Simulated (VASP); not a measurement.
# LiBr (LiBr (Fm-3m)) (Fm-3m) in VASP: single point with PBE

Aim: the single point of LiBr (LiBr (Fm-3m)) with PBE.

All numbers are computed with VASP 6.6.1; they aren't measurements. Logs are shortened: lines on timing, memory, paths and dates and some standing lists are left out, and cuts for length are marked.

### 1 The cell of the first run

Symmetry: Fm-3m, No. 225, cubic system. The conventional cell has a = 5.509 Å, b = 5.509 Å, c = 5.509 Å, α = 90.00°, β = 90.00°, γ = 90.00°. Li (site symmetry m-3m) has 6 Br at 2.75 Å within 3.6 Å. Within 3.6 Å of Br (site symmetry m-3m) lie 6 Li at 2.75 Å.

### 2 Single point, PBE

The input, INCAR:

```
SYSTEM = LiBr
PREC = Accurate ; ENCUT = 520
EDIFF = 1E-6 ; ISMEAR = -1
SIGMA = 0.01 ; LREAL = Auto
LASPH = .TRUE. ; NELM = 60
ALGO = Normal ; ISIF = 2
LWAVE = .FALSE. ; LCHARG = .FALSE.
GGA = PE ; NBANDS = 102
```

The input, KPOINTS:

```
Automatic mesh
0
G
  1 1 1
  0 0 0
```

The input, POSCAR:

```
LiBr
1.0
   -5.5088804436      5.5088804436      5.5088804436
    5.5088804436     -5.5088804436      5.5088804436
    5.5088804436      5.5088804436     -5.5088804436
Li Br
16 16
Direct
    0.0000000000      0.0000000000      0.0000000000
    0.0000000000      0.2500000000      0.7500000000
    0.0000000000      0.5000000000      0.5000000000
    0.0000000000      0.7500000000      0.2500000000
    0.2500000000      0.0000000000      0.7500000000
    0.2500000000      0.2500000000      0.5000000000
    0.2500000000      0.5000000000      0.2500000000
    0.2500000000      0.7500000000      0.0000000000
    0.5000000000      0.0000000000      0.5000000000
    0.5000000000      0.2500000000      0.2500000000
    0.5000000000      0.5000000000      0.0000000000
    0.5000000000      0.7500000000      0.7500000000
    0.7500000000      0.0000000000      0.2500000000
    0.7500000000      0.2500000000      0.0000000000
    0.7500000000      0.5000000000      0.7500000000
    0.7500000000      0.7500000000      0.5000000000
    0.0000000000      0.0000000000      0.5000000000
    0.0000000000      0.2500000000      0.2500000000
    0.0000000000      0.5000000000      0.0000000000
    0.0000000000      0.7500000000      0.7500000000
    0.2500000000      0.0000000000      0.2500000000
    0.2500000000      0.2500000000      0.0000000000
    0.2500000000      0.5000000000      0.7500000000
    0.2500000000      0.7500000000      0.5000000000
    0.5000000000      0.0000000000      0.0000000000
    0.5000000000      0.2500000000      0.7500000000
    0.5000000000      0.5000000000      0.5000000000
    0.5000000000      0.7500000000      0.2500000000
    0.7500000000      0.0000000000      0.7500000000
    0.7500000000      0.2500000000      0.5000000000
    0.7500000000      0.5000000000      0.2500000000
    0.7500000000      0.7500000000      0.0000000000
```

Potentials or basis: VASP PAW PBE potentials, release 64 (Li_sv, Br).

Command:

```bash
cat potpaw_PBE.64/Li_sv/POTCAR potpaw_PBE.64/Br/POTCAR > POTCAR
mpirun -np 1 vasp_gam > vasp.out
```

OUTCAR:

```text
SYSTEM = LiBr
   PREC = Accurate
   ENCUT = 520
   EDIFF = 1E-6
   ISMEAR = -1
   LREAL = Auto
   LASPH = .TRUE.
   NELM = 60
   ISIF = 2
   GGA = PE

 ion  position               nearest neighbor table
   1  0.000  0.000  0.000-
   2  0.000  0.250  0.750-
   3  0.000  0.500  0.500-
   4  0.000  0.750  0.250-
   5  0.250  0.000  0.750-
   6  0.250  0.250  0.500-
[... 24 lines left out ...]
  31  0.750  0.500  0.250-
  32  0.750  0.750  0.000-

  LATTYP: Found a body centered cubic cell.
 ALAT       =    11.0177608872

  Lattice vectors:

 A1 = (  -5.5088804436,   5.5088804436,   5.5088804436)
 A2 = (   5.5088804436,  -5.5088804436,   5.5088804436)
 A3 = (   5.5088804436,   5.5088804436,  -5.5088804436)

Analysis of symmetry for initial positions (statically):
=====================================================================
 Subroutine PRICEL returns following result:

  LATTYP: Found a face centered cubic cell.
 ALAT       =     5.5088804436

  Lattice vectors:

 A1 = (   2.7544402218,  -2.7544402218,   0.0000000000)
 A2 = (   0.0000000000,  -2.7544402218,  -2.7544402218)
 A3 = (   2.7544402218,  -0.0000000000,  -2.7544402218)

  16 primitive cells build up your supercell.

 Routine SETGRP: Setting up the symmetry group for a
 body centered cubic supercell.

 Subroutine GETGRP returns: Found 48 space group operations
 (whereof 48 operations were pure point group operations)
 out of a pool of 48 trial point group operations.

The static configuration has the point symmetry O_h .

Analysis of symmetry for dynamics (positions and initial velocities):
=====================================================================
 Subroutine PRICEL returns following result:

  LATTYP: Found a face centered cubic cell.
 ALAT       =     5.5088804436

  Lattice vectors:

 A1 = (   2.7544402218,  -2.7544402218,   0.0000000000)
 A2 = (   0.0000000000,  -2.7544402218,  -2.7544402218)
 A3 = (   2.7544402218,  -0.0000000000,  -2.7544402218)

  16 primitive cells build up your supercell.

 Routine SETGRP: Setting up the symmetry group for a
 body centered cubic supercell.

 Subroutine GETGRP returns: Found 48 space group operations
 (whereof 48 operations were pure point group operations)
 out of a pool of 48 trial point group operations.

The dynamic configuration has the point symmetry O_h .

 Subroutine INISYM returns: Found 48 space group operations
 (whereof 48 operations are pure point group operations),
 and found    16 'primitive' translations

----------------------------------------------------------------------------------------

                                     Primitive cell

  volume of cell :      41.7956

  direct lattice vectors                    reciprocal lattice vectors
     2.754440222 -2.754440222  0.000000000     0.181525087 -0.181525087  0.181525087
     0.000000000 -2.754440222 -2.754440222    -0.181525087 -0.181525087 -0.181525087
     2.754440222 -0.000000000 -2.754440222     0.181525087  0.181525087 -0.181525087

  length of vectors
     3.895366718  3.895366718  3.895366718     0.314410673  0.314410673  0.314410673

  position of ions in fractional coordinates (direct lattice)
     0.000000000  0.000000000  0.000000000
     0.500000000  0.500000000  0.500000000

  ion indices of the primitive-cell ions
   primitive index   ion index
                 1           1
                 2          29

----------------------------------------------------------------------------------------

 KPOINTS: Automatic mesh

Automatic generation of k-mesh.
 Grid dimensions read from file:
 generate k-points for:    1    1    1

 Generating k-lattice:

  Cartesian coordinates                     Fractional coordinates (reciprocal lattice)
     0.000000000  0.090762543  0.090762543     1.000000000  0.000000000  0.000000000
     0.090762543  0.000000000  0.090762543     0.000000000  1.000000000  0.000000000
     0.090762543  0.090762543  0.000000000     0.000000000  0.000000000  1.000000000

  Length of vectors
     0.128357620  0.128357620  0.128357620

  Shift w.r.t. Gamma in fractional coordinates (k-lattice)
     0.000000000  0.000000000  0.000000000

 Subroutine IBZKPT returns following result:
 ===========================================

 Found      1 irreducible k-points:

 Following reciprocal coordinates:
            Coordinates               Weight
  0.000000  0.000000  0.000000      1.000000
   k-points           NKPTS =      1   k-points in BZ     NKDIM =      1   number of bands    NBANDS=    102
   number of dos      NEDOS =    301   number of ions     NIONS =     32
   total plane-waves  NPLWV = 373248
   dimension x,y,z NGX =    72 NGY =   72 NGZ =   72
   dimension x,y,z NGXF=   144 NGYF=  144 NGZF=  144
   ions per type =              16  16
   NGX,Y,Z   is equivalent  to a cutoff of  12.54, 12.54, 12.54 a.u.
   NGXF,Y,Z  is equivalent  to a cutoff of  25.09, 25.09, 25.09 a.u.
 SYSTEM =  LiBr
   PREC   = accura    normal or accurate (medium, high low for compatibility)
   ISTART =      0    job   : 0-new  1-cont  2-samecut
   ICHARG =      2    charge: 1-file 2-atom 10-const
   ISPIN  =      1    spin polarized calculation?
   LNONCOLLINEAR =      F non collinear calculations
   LSORBIT =      F    spin-orbit coupling
   LASPH  =      T    aspherical Exc in radial PAW
   ENCUT  =  520.0 eV  38.22 Ry    6.18 a.u.  17.74 17.74 17.74*2*pi/ulx,y,z
   NELM   =     60;   NELMIN=  2; NELMDL= -5     # of ELM steps
   EDIFF  = 0.1E-05   stopping-criterion for ELM
   LREAL  =      T    real-space projection
   EDIFFG = 0.1E-04   stopping-criterion for IOM
   NSW    =      0    number of steps for IOM
   IBRION =     -1    ionic relax: 0-MD 1-quasi-New 2-CG
   NFREE  =      0    steps in history (QN), initial steepest desc. (CG)
   ISIF   =      2    stress and relaxation
   ISYM   =      2    0-nonsym 1-usesym 2-fastsym
   POTIM  = 0.5000    time-step for ionic-motion
   TEBEG  =    0.0;   TEEND  =   0.0 temperature during run
   PSTRESS=    0.0 pullay stress
   NELECT =     160.0000    total number of electrons
   NUPDOWN=      -1.0000    fix difference up-down
   EMIN   =  10.00;   EMAX   =-10.00  energy-range for DOS
   EFERMI =   0.00;   METHOD = LEGACY
   ISMEAR =    -1;   SIGMA  =   0.01  broadening in eV -4-tet -1-fermi 0-gaus
   EFERMI_NEDOS =   21; number of points for ismear=-14 and -15
   IALGO  =     38    algorithm
   IMIX   =      4    mixing-type and parameters
     AMIX     =   0.40;   BMIX     =  1.00
     AMIX_MAG =   1.60;   BMIX_MAG =  1.00
  volume/ion in A,a.u.               =      20.90       141.03
  Fermi-wavevector in a.u.,A,eV,Ry     =   1.016322  1.920571 14.053609  1.032911
  Thomas-Fermi vector in A             =   2.149659
   LORBIT       =      0    0 simple, 1 ext, 2 COOP (PROOUT), +10 PAW based schemes
   GGA     = PE    functional components
   LHFCALC =     F    Hartree Fock is set to
   AEXX    =    0.0000 exact exchange contribution
   IVDW    =     0    specifies the selected vdW correction
   LEPSILON=     F    determine dielectric tensor
   LRPA    =     F    only Hartree local field effects (RPA)
 non-spin polarized calculation
  energy-cutoff  :      520.00
  volume of cell :      668.73
 maximum number of plane-waves:      8979
 NGX is ok and might be reduce to    70
   NGX = 35   NGY = 35   NGZ = 35

 number of electron     160.0000142 magnetization

 Free energy of the ion-electron system (eV)
  ---------------------------------------------------
  ext. energy  EPLUGINS =         0.00000000
  ---------------------------------------------------
  free energy    TOTEN  =      -105.81822483 eV

  energy without entropy =     -105.81822483  energy(sigma->0) =     -105.81822483

 E-fermi :   0.6106     XC(G=0):  -8.4004

 val. band max:        0.3041529669   @ k =   0.0000   0.0000   0.0000
 cond. band min:       5.2256357343   @ k =   0.0000   0.0000   0.0000
 fundamental gap:      4.9214827674
 Fermi energy:         0.6105666068

 k-point     1 :       0.0000    0.0000    0.0000
  band No.  band energies     occupation
      1     -44.1610      2.00000
      2     -44.1600      2.00000
      3     -44.1600      2.00000
      4     -44.1600      2.00000
      5     -44.1600      2.00000
      6     -44.1600      2.00000
[... 84 lines left out ...]
     91       7.2223      0.00000
     92       7.2223      0.00000
 [bands above 92 left out]

------------------------ aborting loop because EDIFF is reached ----------------------------------------

  FORCE on cell =-STRESS in cart. coord.  units (eV):
  Direction    XX          YY          ZZ          XY          YZ          ZX
  --------------------------------------------------------------------------------------
  -------------------------------------------------------------------------------------
  Total        0.7615892      0.7615892      0.7615892     -0.0000000     -0.0000000      0.0000000
  in kB        1.8246574      1.8246574      1.8246574     -0.0000000     -0.0000000      0.0000000
  external PRESSURE =       1.8246574 kB  Pullay stress =       0.0000000 kB

 VOLUME and BASIS-vectors are now :
 -----------------------------------------------------------------------------
  energy-cutoff  :      520.00
  volume of cell :      668.73
      direct lattice vectors                 reciprocal lattice vectors
    -5.508880444  5.508880444  5.508880444     0.000000000  0.090762543  0.090762543
     5.508880444 -5.508880444  5.508880444     0.090762543  0.000000000  0.090762543
     5.508880444  5.508880444 -5.508880444     0.090762543  0.090762543  0.000000000

 POSITION                                       TOTAL-FORCE (eV/Angst)
 -----------------------------------------------------------------------------------
      0.00000      0.00000      0.00000         0.000000     -0.000000     -0.000000
      5.50888      2.75444     -2.75444        -0.000000      0.000000      0.000000
      5.50888      0.00000      0.00000        -0.000000     -0.000000      0.000000
      5.50888     -2.75444      2.75444         0.000000     -0.000000      0.000000
      2.75444      5.50888     -2.75444         0.000000     -0.000000      0.000000
      2.75444      2.75444      0.00000        -0.000000      0.000000     -0.000000
[... 24 lines left out ...]
     -0.00000      2.75444      5.50888         0.000000     -0.000000      0.000000
      0.00000      0.00000      8.26332         0.000000     -0.000000      0.000000
 -----------------------------------------------------------------------------------
    total drift:                                0.000000      0.000000     -0.000000

  FREE ENERGIE OF THE ION-ELECTRON SYSTEM (eV)
  ---------------------------------------------------
  free  energy   TOTEN  =      -105.8182248345 eV

  energy  without entropy=     -105.8182248345  energy(sigma->0) =     -105.81822483
```

Wall time 2.5 min (1 thread of Intel Xeon 6975P-C, shared host); peak memory 0.68 GiB.

Results:

| Property | Result |
| --- | --- |
| Free energy | -105.8182 eV |
| Band gap on the k mesh | 4.92 eV |

Caveat: the k points lie up to 0.81 Å⁻¹ apart; the cutoff is under 1.25 times the usual one of these potentials, so pressure, stress and relaxed cells hold a basis-set (Pulay) error.
